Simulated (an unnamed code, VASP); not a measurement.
# TaS2: VASP beside the unnamed code, part 2 of 2

Wanted: the spread between two codes on one cell, functional and k mesh. The cell is taken from a series of runs on this material, whose earlier steps may have relaxed, scaled, displaced or heated it; both programs get it as it stands.

VASP 6.6.1 and the unnamed code.

So far: The structure; the unnamed code: relaxation of cell and atoms, PBEsol, spin-orbit coupling.

### 3. VASP: relaxation of cell and atoms, PBEsol, spin-orbit coupling

Level of this step: PBEsol, spin-orbit coupling; plane waves and PAW (Ta_pv, S) (VASP).

The same cell, functional, mesh and smearing now go to VASP, with its own data sets.

Lines of VASP's logs that name or quote its potential files are left out.

File INCAR:

```
SYSTEM = TaS2
PREC = Accurate
ENCUT = 500
EDIFF = 1E-07
NELM = 200
ISMEAR = 0
SIGMA = 0.1
LREAL = .FALSE.
ALGO = Normal
GGA = PS
LNONCOLLINEAR = .TRUE.
MAGMOM = 0 0 0 0 0 0 0 0 0
NBANDS = 34
GGA_COMPAT = .FALSE.
LASPH = .TRUE.
LSORBIT = .TRUE.
LMAXMIX = 4
LORBIT = 11
LWAVE = .FALSE.
LCHARG = .FALSE.
ISIF = 3
IBRION = 2
NSW = 80
EDIFFG = -0.005
NELMIN = 4
KPAR = 2
```

File POSCAR:

```
TaS2
1.0
    3.3500000000      0.0000000000      0.0000000000
   -1.6750000000      2.9011850000      0.0000000000
    0.0000000000      0.0000000000      5.8600000000
Ta S
1 2
Direct
    0.0000000000      0.0000000000      0.0000000000
    0.3333333333      0.6666666667      0.2500000000
    0.6666666667      0.3333333333      0.7500000000
```

File KPOINTS:

```
Automatic mesh
0
Gamma
12 12 6
0 0 0
```

The projector-augmented-wave data sets are Ta_pv and S (PBE family, release 64).

Command:

```
$ mpirun -np 2 vasp_ncl
```

Numbers of over 12 decimals in the logs are rounded to 6 here.

The program printed:

```text
[banner, memory and clock lines left out]
running    2 mpi-ranks, on    1 nodes
 distrk:  each k-point on    1 cores,    2 groups
 distr:  one band on    1 cores,    1 groups

 POSCAR found type information on POSCAR TaS
 POSCAR found :  2 types and       3 ions
|                                                                             |
|               ----> ADVICE to this user running VASP <----                  |
|                                                                             |
|     You enforced a specific xc type in the INCAR file but a different       |
|     [... a line on the potential file left out ...]
|     I HOPE YOU KNOW WHAT YOU ARE DOING!                                     |
|                                                                             |

 LDA part: xc-table for (Slater+PW92), standard interpolation
 POSCAR, INCAR and KPOINTS ok, starting setup
 FFT: planning ... GRIDC
 FFT: planning ... GRID_SOFT
 FFT: planning ... GRID
 WAVECAR not read
 entering main loop
       N       E                     dE             d eps       ncg     rms          rms(c)
DAV:   1     0.170397517768E+03    0.17040E+03   -0.11188E+04  6864   0.123E+03
DAV:   2    -0.167402728629E+02   -0.18714E+03   -0.17950E+03  8464   0.321E+02
DAV:   3    -0.264377108527E+02   -0.96974E+01   -0.95304E+01  8660   0.693E+01
DAV:   4    -0.266238244970E+02   -0.18611E+00   -0.18543E+00  8482   0.103E+01
DAV:   5    -0.266282278096E+02   -0.44033E-02   -0.43991E-02  8796   0.153E+00    0.216E+01
DAV:   6    -0.253120408307E+02    0.13162E+01   -0.33902E+00  7716   0.148E+01    0.110E+01
DAV:   7    -0.251970953967E+02    0.11495E+00   -0.57734E-01  7844   0.505E+00    0.424E+00
DAV:   8    -0.251882025894E+02    0.88928E-02   -0.10997E-01  8248   0.230E+00    0.117E+00
DAV:   9    -0.251856648283E+02    0.25378E-02   -0.50695E-03  8172   0.574E-01    0.628E-01
DAV:  10    -0.251848520986E+02    0.81273E-03   -0.43290E-03  7886   0.424E-01    0.242E-01
DAV:  11    -0.251848888242E+02   -0.36726E-04   -0.41901E-04  8070   0.130E-01    0.522E-02
DAV:  12    -0.251848977303E+02   -0.89061E-05   -0.10822E-05  8058   0.229E-02    0.238E-02
DAV:  13    -0.251849076380E+02   -0.99077E-05   -0.89304E-06  7322   0.218E-02    0.985E-03
DAV:  14    -0.251849076434E+02   -0.53315E-08   -0.17368E-07  7904   0.327E-03
   1 F= -.25184908E+02 E0= -.25180645E+02  d E =-.251849E+02  mag=    -0.0000    -0.0000     0.0000
[... from here on, the cycles between the ionic steps are left out ...]
   2 F= -.25108544E+02 E0= -.25104680E+02  d E =0.763636E-01  mag=    -0.0000    -0.0000     0.0000
  13 F= -.25254982E+02 E0= -.25251403E+02  d E =-.255677E-03  mag=    -0.0000    -0.0000    -0.0000
  14 F= -.25255058E+02 E0= -.25251534E+02  d E =-.332385E-03  mag=    -0.0000     0.0000     0.0000
  15 F= -.25255076E+02 E0= -.25251536E+02  d E =-.350381E-03  mag=     0.0000    -0.0000     0.0000
  16 F= -.25255190E+02 E0= -.25251675E+02  d E =-.113879E-03  mag=     0.0000    -0.0000     0.0000
  17 F= -.25255198E+02 E0= -.25251691E+02  d E =-.122086E-03  mag=     0.0000    -0.0000    -0.0000
  18 F= -.25255198E+02 E0= -.25251692E+02  d E =-.122108E-03  mag=    -0.0000     0.0000     0.0000
  19 F= -.25255216E+02 E0= -.25251701E+02  d E =-.172210E-04  mag=     0.0000    -0.0000    -0.0000
  20 F= -.25255231E+02 E0= -.25251698E+02  d E =-.322179E-04  mag=     0.0000    -0.0000    -0.0000
  21 F= -.25255239E+02 E0= -.25251699E+02  d E =-.872905E-05  mag=    -0.0000    -0.0000    -0.0000
  22 F= -.25255239E+02 E0= -.25251698E+02  d E =-.872021E-05  mag=    -0.0000     0.0000     0.0000
 curvature:  -0.36 expect dE=-0.223E-05 dE for cont linesearch -0.309E-08
 trial: gam= 0.16983 g(F)=  0.333E-05 g(S)=  0.281E-05 ort =-0.761E-06 (trialstep = 0.460E+00)
 search vector abs. value=  0.785E-05
 bond charge predicted
       N       E                     dE             d eps       ncg     rms          rms(c)
DAV:   1    -0.252552431391E+02   -0.37354E-05   -0.11449E-04  6814   0.769E-02    0.910E-03
DAV:   2    -0.252552421557E+02    0.98334E-06   -0.77117E-06  6880   0.220E-02    0.557E-03
DAV:   3    -0.252552419091E+02    0.24662E-06   -0.39284E-07  8024   0.436E-03    0.281E-03
DAV:   4    -0.252552418040E+02    0.10514E-06   -0.36769E-07  7550   0.399E-03    0.121E-03
DAV:   5    -0.252552418465E+02   -0.42505E-07   -0.14974E-08  3590   0.905E-04
  23 F= -.25255242E+02 E0= -.25251702E+02  d E =-.250437E-05  mag=     0.0000     0.0000    -0.0000
 ZBRENT: can't locate minimum, use default step
 trial-energy change:   -0.000003  1 .order   -0.000003   -0.000003   -0.000003
 step:   1.8414(harm=  7.8614)  dis= 0.00071  next Energy=   -25.255263 (dE=-0.236E-04)
 reached required accuracy - stopping structural energy minimisation
```

Parts of OUTCAR (step 3):

```text
ion  position               nearest neighbor table
   1  0.000  0.000  0.000-   2 2.43   3 2.43   3 2.43   2 2.43   3 2.43   2 2.43
   2  0.333  0.667  0.250-   1 2.43   1 2.43   1 2.43
   3  0.667  0.333  0.750-   1 2.43   1 2.43   1 2.43

  LATTYP: Found a hexagonal cell.
 ALAT       =     3.3500000000
 C/A-ratio  =     1.7492537313

 Subroutine GETGRP returns: Found 12 space group operations
 (whereof 12 operations were pure point group operations)

The static configuration has the point symmetry D_3d.

 Found    100 irreducible k-points:

   k-points           NKPTS =    100   k-points in BZ     NKDIM =    100   number of bands    NBANDS=     34

   dimension x,y,z NGX =    24 NGY =   24 NGZ =   48
   dimension x,y,z NGXF=    48 NGYF=   48 NGZF=   96

   ENCUT  =  500.0 eV  36.75 Ry    6.06 a.u.   6.11  6.11 10.68*2*pi/ulx,y,z

   NELECT =      23.0000    total number of electrons

 k-points in reciprocal lattice and weights: Automatic mesh
   0.00000000  0.00000000  0.00000000       0.001
   0.08333333  0.00000000  0.00000000       0.007
   0.16666667  0.00000000  0.00000000       0.007
   0.25000000  0.00000000  0.00000000       0.007
   0.33333333  0.00000000  0.00000000       0.007
   0.41666667  0.00000000  0.00000000       0.007
   0.50000000  0.00000000  0.00000000       0.003
   0.08333333  0.08333333  0.00000000       0.007
   0.16666667  0.08333333  0.00000000       0.014
[...]
0.33333333  0.25000000  0.50000000       0.014
   0.33333333  0.33333333  0.50000000       0.002

 average (electrostatic) potential at core
       1 -37.7447       2 -86.3107       3 -86.3107

 E-fermi :   5.5335

 k-point     1 :       0.0000    0.0000    0.0000
  band No.  band energies     occupation
    ...
     20       4.9909      1.00000
     21       5.1131      1.00000
     22       5.1131      1.00000
     23       5.3796      0.98524
     24       5.3796      0.98524
     25       5.7528      0.00096
     26       5.7528      0.00096
     27       5.8670      0.00000
     28       5.8670      0.00000
     29       9.4173      0.00000
    ...

 k-point     2 :       0.0833    0.0000    0.0000
  band No.  band energies     occupation
    ...
     20       4.3604      1.00000
     21       4.5979      1.00000
     22       4.5979      1.00000
     23       5.4722      0.80701
     24       5.4722      0.80701
     25       6.0815      0.00000
     26       6.0815      0.00000
     27       6.2685      0.00000
     28       6.2685      0.00000
     29       9.2326      0.00000
    ...

 k-point     3 :       0.1667    0.0000    0.0000
  band No.  band energies     occupation
    ...
     20       3.9883      1.00000
     21       4.2760      1.00000
     22       4.2760      1.00000
     23       5.3003      0.99951
     24       5.3003      0.99951
     25       6.4642      0.00000
     26       6.4642      0.00000
     27       6.8245      0.00000
     28       6.8245      0.00000
     29       9.2991      0.00000
    ...

  Total       -0.0092474     -0.0092474     -0.0074319      0.0000000     -0.0000000      0.0000000
  in kB       -0.2611069     -0.2611069     -0.2098453      0.0000000     -0.0000000      0.0000000
  external PRESSURE =      -0.2440197 kB  Pullay stress =       0.0000000 kB

  energy-cutoff  :      500.00
  volume of cell :       56.74
      direct lattice vectors                 reciprocal lattice vectors
     3.319719316 -0.000000000  0.000000000     0.301230286  0.173915393  0.000000000
    -1.659859658  2.874961161 -0.000000000     0.000000000  0.347830786  0.000000000
    -0.000000000 -0.000000000  5.945352250    -0.000000000  0.000000000  0.168198613

 POSITION                                       TOTAL-FORCE (eV/Angst)
 -----------------------------------------------------------------------------------
      0.00000     -0.00000      0.00000         0.000000      0.000000      0.000000
     -0.00000      1.91664      1.54194        -0.000000     -0.000000      0.004954
      1.65986      0.95832      4.40341         0.000000      0.000000     -0.004954
 -----------------------------------------------------------------------------------
    total drift:                               -0.000000      0.000000     -0.000000

  FREE ENERGIE OF THE ION-ELECTRON SYSTEM (eV)
  ---------------------------------------------------
  free  energy   TOTEN  =       -25.2552418465 eV

  energy  without entropy=      -25.2481613600  energy(sigma->0) =      -25.25170160

 reached required accuracy - stopping structural energy minimisation

 Spin-Orbit-Coupling matrix elements
 Ion:    1  E_soc:     -1.3277685
 Ion:    2  E_soc:     -0.0033859
 Ion:    3  E_soc:     -0.0033859

 total charge
# of ion       s       p       d       tot
------------------------------------------
    1        0.307   6.223   2.319   8.850
    2        1.350   2.355   0.000   3.706
    3        1.350   2.355   0.000   3.706
--------------------------------------------------
tot          3.008  10.934   2.319  16.261

 magnetization (x)
# of ion       s       p       d       tot
------------------------------------------
    1        0.000   0.000   0.000   0.000
    2        0.000   0.000   0.000   0.000
    3        0.000   0.000   0.000   0.000
--------------------------------------------------
tot          0.000   0.000   0.000   0.000

 magnetization (y)
# of ion       s       p       d       tot
------------------------------------------
    1        0.000   0.000   0.000   0.000
    2        0.000   0.000   0.000   0.000
    3        0.000  -0.000   0.000  -0.000
--------------------------------------------------
tot          0.000   0.000   0.000   0.000

 magnetization (z)
# of ion       s       p       d       tot
------------------------------------------
    1        0.000   0.000   0.000   0.000
    2        0.000   0.000   0.000   0.000
    3        0.000   0.000   0.000   0.000
--------------------------------------------------
tot          0.000   0.000   0.000   0.000

[... 3 further parts left out ...]
```

CONTCAR:

```
TaS2
   1.00000000000000
     3.3197193159455947   -0.0000000000000000    0.0000000000000000
    -1.6598596579727973    2.8749611612116310   -0.0000000000000000
    -0.0000000000000000   -0.0000000000000001    5.9453522503241416
  Ta              S
     1     2
Direct
     0.0000000000000000    0.0000000000000000    0.0000000000000000
     0.3333333332999970    0.6666666667000030    0.2593528873565906
     0.6666666667000030    0.3333333332999970    0.7406471126434094
```

This run has no spin polarisation. Its electron count is odd, so without a moment it is a metal by construction.

### 4. Comparison

Known differences besides the potentials themselves: spin-orbit coupling enters by fully relativistic files in the unnamed code and inside the spheres in VASP; the data sets hold 25 valence electrons in the unnamed code (on its fully relativistic PAW (standard-fr) files) and 23 in VASP; the cutoff is 420 eV in the unnamed code and 500 eV in VASP; the unnamed code makes its cores anew for this functional, VASP keeps those of its PBE data sets; the unnamed code adds a Pulay correction to the stress that steers its cell, VASP none. Total energies have different zeros and are not compared.

Compared:

```csv
quantity,unnamed code,VASP,difference
volume (Å³),56.58,56.74,-0.29 %
"edge a after relaxation, in the typed setting (Å)",3.317,3.320,-0.07 %
"edge c after relaxation, in the typed setting (Å)",5.937,5.945,-0.14 %
```

### 5. Results

| Item | Value |
| --- | --- |
| difference in volume (relaxation of cell and atoms, PBEsol, spin-orbit coupling) | -0.29 % |

In words: The difference in volume is -0.29 % (relaxation of cell and atoms, PBEsol, spin-orbit coupling), within the 1.2 % picked in this series as the mark of a large difference, as far as the stopping tolerances let one tell. The data sets hold unlike numbers of valence electrons (25 in the unnamed code and 23 in VASP), so part of the differences may come from the potentials. Such differences can come from data sets, numerical settings and the points named under the comparisons, not from the functional's error against experiment.

[Lines on the potential files, build, host, timing and source positions are cut from VASP's logs without a mark.]

[Logs are printed without paths, hosts, clocks, repeated set-up lines and the standing remarks that a program may print on its own settings, such as how far it seeks lower states.]

[Hosts, paths, dates, database ids (printed as entryN), source tags and the programs' standing remarks are cut or masked in the printed files.]

[VASP runs that did not converge can be left out without a line of their own.]
